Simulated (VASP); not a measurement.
# CaMg (P4/mmm) in VASP: single point with PBEsol

Aim: the single point of CaMg with PBEsol.

All numbers are computed with VASP 6.6.1; they aren't measurements. Logs are shortened: lines on timing, memory, paths and dates and some standing lists are left out, and cuts for length are marked.

## (1) The cell of the first run

The structure is tetragonal, space group P4/mmm (No. 123). Conventional cell: a = 4.027 Å, b = 4.027 Å, c = 3.862 Å, α = 90.00°, β = 90.00°, γ = 90.00°. Within 4.5 Å of Ca (site symmetry 4/mmm) lie 8 Mg at 3.44 Å and 6 Ca at 3.86 to 4.03 Å. Within 4.5 Å of Mg (site symmetry 4/mmm) lie 8 Ca at 3.44 Å and 6 Mg at 3.86 to 4.03 Å.

## (2) Single point, PBEsol

Contents of INCAR:

```
ALGO = Fast
EDIFF = 1E-7
ENCUT = 520
GGA = PS
ISIF = 2
ISMEAR = -1
ISYM = 0
LASPH = T
LCHARG = F
LREAL = Auto
LWAVE = F
NBANDS = 62
NELM = 60
PREC = Accurate
SIGMA = 0.0689
```

Contents of KPOINTS:

```
Automatic mesh
0
Gamma
  2 2 2
  0.5 0.5 0.5
```

Contents of POSCAR:

```
CaMg
1.0
    8.0547447600      0.0000000000      0.0000000000
    0.0000000000      8.0547447600      0.0000000000
   -4.0273723800     -4.0273723800      7.7232487000
Ca Mg
8 8
Direct
    0.1250000000      0.1250000000      0.2500000000
    0.3750000000      0.3750000000      0.7500000000
    0.1250000000      0.6250000000      0.2500000000
    0.3750000000      0.8750000000      0.7500000000
    0.6250000000      0.1250000000      0.2500000000
    0.8750000000      0.3750000000      0.7500000000
    0.6250000000      0.6250000000      0.2500000000
    0.8750000000      0.8750000000      0.7500000000
    0.2500000000      0.2500000000      0.0000000000
    0.5000000000      0.5000000000      0.5000000000
    0.2500000000      0.7500000000      0.0000000000
    0.5000000000      0.0000000000      0.5000000000
    0.7500000000      0.2500000000      0.0000000000
    0.0000000000      0.5000000000      0.5000000000
    0.7500000000      0.7500000000      0.0000000000
    0.0000000000      0.0000000000      0.5000000000
```

Potentials or basis: VASP PAW PBE potentials, release 64 (Ca_sv, Mg).

Command:

```bash
$ cat potpaw_PBE.64/Ca_sv/POTCAR potpaw_PBE.64/Mg/POTCAR > POTCAR
$ mpirun -np 1 vasp_std > vasp.out
```

OUTCAR:

```text
EDIFF = 1E-7
   ENCUT = 520
   GGA = PS
   ISIF = 2
   ISMEAR = -1
   ISYM = 0
   LASPH = T
   LREAL = Auto
   NELM = 60
   PREC = Accurate

 ion  position               nearest neighbor table
   1  0.125  0.125  0.250-
   2  0.375  0.375  0.750-
   3  0.125  0.625  0.250-
   4  0.375  0.875  0.750-
   5  0.625  0.125  0.250-
   6  0.875  0.375  0.750-
[... 8 lines left out ...]
  15  0.750  0.750  0.000-
  16  0.000  0.000  0.500-

IMPORTANT INFORMATION: All symmetrisations will be switched off!
NOSYMM: (Re-)initialisation of all symmetry stuff for point group C_1.

----------------------------------------------------------------------------------------

                                     Primitive cell

  volume of cell :     501.0760

  direct lattice vectors                    reciprocal lattice vectors
     8.054744760  0.000000000  0.000000000     0.124150427  0.000000000  0.064739596
     0.000000000  8.054744760  0.000000000     0.000000000  0.124150427  0.064739596
    -4.027372380 -4.027372380  7.723248700     0.000000000  0.000000000  0.129479192

  length of vectors
     8.054744760  8.054744760  9.596250677     0.140016227  0.140016227  0.129479192

  position of ions in fractional coordinates (direct lattice)
     0.125000000  0.125000000  0.250000000
     0.375000000  0.375000000  0.750000000
     0.125000000  0.625000000  0.250000000
     0.375000000  0.875000000  0.750000000
     0.625000000  0.125000000  0.250000000
     0.875000000  0.375000000  0.750000000
[... 8 lines left out ...]
     0.750000000  0.750000000  0.000000000
     1.000000000  1.000000000  0.500000000

  ion indices of the primitive-cell ions
   primitive index   ion index
                 1           1
                 2           2
                 3           3
                 4           4
                 5           5
                 6           6
[... 8 lines left out ...]
                15          15
                16          16

----------------------------------------------------------------------------------------

 KPOINTS: Automatic mesh

Automatic generation of k-mesh.
 Grid dimensions read from file:
 generate k-points for:    2    2    2

 Generating k-lattice:

  Cartesian coordinates                     Fractional coordinates (reciprocal lattice)
     0.062075213  0.000000000  0.032369798     0.500000000  0.000000000 -0.000000000
     0.000000000  0.062075213  0.032369798     0.000000000  0.500000000 -0.000000000
     0.000000000  0.000000000  0.064739596     0.000000000  0.000000000  0.500000000

  Length of vectors
     0.070008113  0.070008113  0.064739596

  Shift w.r.t. Gamma in fractional coordinates (k-lattice)
     0.500000000  0.500000000  0.500000000

 Subroutine IBZKPT returns following result:
 ===========================================

 Found      8 irreducible k-points:

 Following reciprocal coordinates:
            Coordinates               Weight
  0.250000  0.250000  0.250000      2.000000
  0.250000 -0.250000  0.500000      2.000000
 -0.250000  0.250000  0.250000      2.000000
  0.250000  0.250000  0.000000      2.000000
  0.250000 -0.250000  0.250000      2.000000
 -0.250000 -0.250000  0.500000      2.000000
 -0.250000 -0.250000  0.250000      2.000000
 -0.250000  0.250000  0.000000      2.000000
   k-points           NKPTS =      8   k-points in BZ     NKDIM =      8   number of bands    NBANDS=     62
   number of dos      NEDOS =    301   number of ions     NIONS =     16
   total plane-waves  NPLWV = 259200
   dimension x,y,z NGX =    60 NGY =   60 NGZ =   72
   dimension x,y,z NGXF=   120 NGYF=  120 NGZF=  144
   ions per type =               8   8
   NGX,Y,Z   is equivalent  to a cutoff of  12.38, 12.38, 12.47 a.u.
   NGXF,Y,Z  is equivalent  to a cutoff of  24.77, 24.77, 24.95 a.u.
 SYSTEM =  unknown system
   PREC   = accura    normal or accurate (medium, high low for compatibility)
   ISTART =      0    job   : 0-new  1-cont  2-samecut
   ICHARG =      2    charge: 1-file 2-atom 10-const
   ISPIN  =      1    spin polarized calculation?
   LNONCOLLINEAR =      F non collinear calculations
   LSORBIT =      F    spin-orbit coupling
   LASPH  =      T    aspherical Exc in radial PAW
   ENCUT  =  520.0 eV  38.22 Ry    6.18 a.u.  14.98 14.98 17.84*2*pi/ulx,y,z
   NELM   =     60;   NELMIN=  2; NELMDL= -5     # of ELM steps
   EDIFF  = 0.1E-06   stopping-criterion for ELM
   LREAL  =      T    real-space projection
   EDIFFG = 0.1E-05   stopping-criterion for IOM
   NSW    =      0    number of steps for IOM
   IBRION =     -1    ionic relax: 0-MD 1-quasi-New 2-CG
   NFREE  =      0    steps in history (QN), initial steepest desc. (CG)
   ISIF   =      2    stress and relaxation
   ISYM   =      0    0-nonsym 1-usesym 2-fastsym
   POTIM  = 0.5000    time-step for ionic-motion
   TEBEG  =    0.0;   TEEND  =   0.0 temperature during run
   PSTRESS=    0.0 pullay stress
   NELECT =      96.0000    total number of electrons
   NUPDOWN=      -1.0000    fix difference up-down
   EMIN   =  10.00;   EMAX   =-10.00  energy-range for DOS
   EFERMI =   0.00;   METHOD = LEGACY
   ISMEAR =    -1;   SIGMA  =   0.07  broadening in eV -4-tet -1-fermi 0-gaus
   EFERMI_NEDOS =   21; number of points for ismear=-14 and -15
   IALGO  =     68    algorithm
   IMIX   =      4    mixing-type and parameters
     AMIX     =   0.40;   BMIX     =  1.00
     AMIX_MAG =   1.60;   BMIX_MAG =  1.00
  volume/ion in A,a.u.               =      31.32       211.34
  Fermi-wavevector in a.u.,A,eV,Ry     =   0.943765  1.783458 12.118615  0.890693
  Thomas-Fermi vector in A             =   2.071505
   LORBIT       =      0    0 simple, 1 ext, 2 COOP (PROOUT), +10 PAW based schemes
   GGA     = PS    functional components
   LHFCALC =     F    Hartree Fock is set to
   AEXX    =    0.0000 exact exchange contribution
   IVDW    =     0    specifies the selected vdW correction
   LEPSILON=     F    determine dielectric tensor
   LRPA    =     F    only Hartree local field effects (RPA)
 non-spin polarized calculation
 RMM-DIIS sequential band-by-band and
  energy-cutoff  :      520.00
  volume of cell :      501.08
 maximum number of plane-waves:     13512
   NGX = 29   NGY = 29   NGZ = 35

 number of electron      95.9999981 magnetization

 Free energy of the ion-electron system (eV)
  ---------------------------------------------------
  ext. energy  EPLUGINS =         0.00000000
  ---------------------------------------------------
  free energy    TOTEN  =       -32.27948195 eV

  energy without entropy =      -31.92302286  energy(sigma->0) =      -32.10125241

 E-fermi :   1.9884     XC(G=0):  -8.2205

 val. band max:        1.9575602074   @ k =   0.2500  -0.2500   0.5000
 cond. band min:       1.9959840482   @ k =   0.2500  -0.2500   0.2500
 fundamental gap:      0.0384238408
 Fermi energy:         1.9884222143

 k-point     1 :       0.2500    0.2500    0.2500
  band No.  band energies     occupation
      1     -39.2317      2.00000
      2     -39.2316      2.00000
      3     -39.2311      2.00000
      4     -39.2311      2.00000
      5     -39.2265      2.00000
      6     -39.2265      2.00000
[... 52 lines left out ...]
     59       3.6999      0.00000
     60       3.7015      0.00000

 k-point     2 :       0.2500   -0.2500    0.5000
  band No.  band energies     occupation
      1     -39.2317      2.00000
      2     -39.2316      2.00000
      3     -39.2311      2.00000
      4     -39.2311      2.00000
      5     -39.2265      2.00000
      6     -39.2265      2.00000
[... 52 lines left out ...]
     59       3.6995      0.00000
     60       3.7016      0.00000

 k-point     3 :      -0.2500    0.2500    0.2500
  band No.  band energies     occupation
      1     -39.2331      2.00000
      2     -39.2308      2.00000
      3     -39.2308      2.00000
      4     -39.2291      2.00000
      5     -39.2285      2.00000
      6     -39.2268      2.00000
[... 52 lines left out ...]
     59       3.6918      0.00000
     60       3.6919      0.00000

 k-point     4 :       0.2500    0.2500    0.0000
  band No.  band energies     occupation
      1     -39.2331      2.00000
      2     -39.2308      2.00000
      3     -39.2308      2.00000
      4     -39.2291      2.00000
      5     -39.2285      2.00000
      6     -39.2268      2.00000
[... 52 lines left out ...]
     59       3.6918      0.00000
     60       3.6919      0.00000

 k-point     5 :       0.2500   -0.2500    0.2500
  band No.  band energies     occupation
      1     -39.2331      2.00000
      2     -39.2308      2.00000
      3     -39.2308      2.00000
      4     -39.2291      2.00000
      5     -39.2285      2.00000
      6     -39.2268      2.00000
[... 52 lines left out ...]
     59       3.6918      0.00000
     60       3.6919      0.00000

 k-point     6 :      -0.2500   -0.2500    0.5000
  band No.  band energies     occupation
      1     -39.2331      2.00000
      2     -39.2308      2.00000
      3     -39.2308      2.00000
      4     -39.2291      2.00000
      5     -39.2285      2.00000
      6     -39.2268      2.00000
[... 52 lines left out ...]
     59       3.6918      0.00000
     60       3.6919      0.00000

 k-point     7 :      -0.2500   -0.2500    0.2500
  band No.  band energies     occupation
      1     -39.2340      2.00000
      2     -39.2294      2.00000
      3     -39.2288      2.00000
      4     -39.2288      2.00000
      5     -39.2288      2.00000
      6     -39.2288      2.00000
[... 52 lines left out ...]
     59       4.1368      0.00000
     60       4.1406      0.00000

 k-point     8 :      -0.2500    0.2500    0.0000
  band No.  band energies     occupation
      1     -39.2340      2.00000
      2     -39.2294      2.00000
      3     -39.2288      2.00000
      4     -39.2288      2.00000
      5     -39.2288      2.00000
      6     -39.2288      2.00000
[... 52 lines left out ...]
     59       4.1358      0.00000
     60       4.1397      0.00000
 [bands above 60 left out]

------------------------ aborting loop because EDIFF is reached ----------------------------------------

  FORCE on cell =-STRESS in cart. coord.  units (eV):
  Direction    XX          YY          ZZ          XY          YZ          ZX
  --------------------------------------------------------------------------------------
  -------------------------------------------------------------------------------------
  Total       -0.5926265     -0.5925573     -5.3491080     -0.0015278     -0.0023371     -0.0025186
  in kB       -1.8949078     -1.8946864    -17.1036328     -0.0048851     -0.0074728     -0.0080531
  external PRESSURE =      -6.9644090 kB  Pullay stress =       0.0000000 kB

 VOLUME and BASIS-vectors are now :
 -----------------------------------------------------------------------------
  energy-cutoff  :      520.00
  volume of cell :      501.08
      direct lattice vectors                 reciprocal lattice vectors
     8.054744760  0.000000000  0.000000000     0.124150427  0.000000000  0.064739596
     0.000000000  8.054744760  0.000000000     0.000000000  0.124150427  0.064739596
    -4.027372380 -4.027372380  7.723248700     0.000000000  0.000000000  0.129479192

 POSITION                                       TOTAL-FORCE (eV/Angst)
 -----------------------------------------------------------------------------------
      0.00000      0.00000      1.93081        -0.000018      0.000009     -0.000029
      0.00000      0.00000      5.79244        -0.000012      0.000012      0.000006
      0.00000      4.02737      1.93081         0.000002     -0.000025      0.000026
      0.00000      4.02737      5.79244         0.000058     -0.000026     -0.000013
      4.02737      0.00000      1.93081        -0.000076      0.000100      0.000024
      4.02737      0.00000      5.79244        -0.000022      0.000020     -0.000024
[... 8 lines left out ...]
      6.04106      6.04106      0.00000         0.000004     -0.000007      0.000006
     -2.01369     -2.01369      3.86162         0.000007     -0.000004     -0.000001
 -----------------------------------------------------------------------------------
    total drift:                               -0.000085      0.000069     -0.000010

  FREE ENERGIE OF THE ION-ELECTRON SYSTEM (eV)
  ---------------------------------------------------
  free  energy   TOTEN  =       -32.2794819546 eV

  energy  without entropy=      -31.9230228619  energy(sigma->0) =      -32.10125241
```

It took 5.9 min on 1 thread of Intel Xeon 6975P-C (Granite Rapids), shared host; peak memory 0.59 GiB.

What came out:

```yaml
Free_energy: -32.2795 eV
Pressure: -0.7 GPa
Band_gap_on_the_k_mesh: zero (filled and empty bands touch)
```

Stress tensor (GPa, compression positive):
```
-0.19  0.00  0.00
 0.00 -0.19  0.00
 0.00  0.00 -1.71
```

Caveat: the k points lie up to 0.44 Å⁻¹ apart; the PAW data sets were made with another functional, which shifts forces and pressure a little.
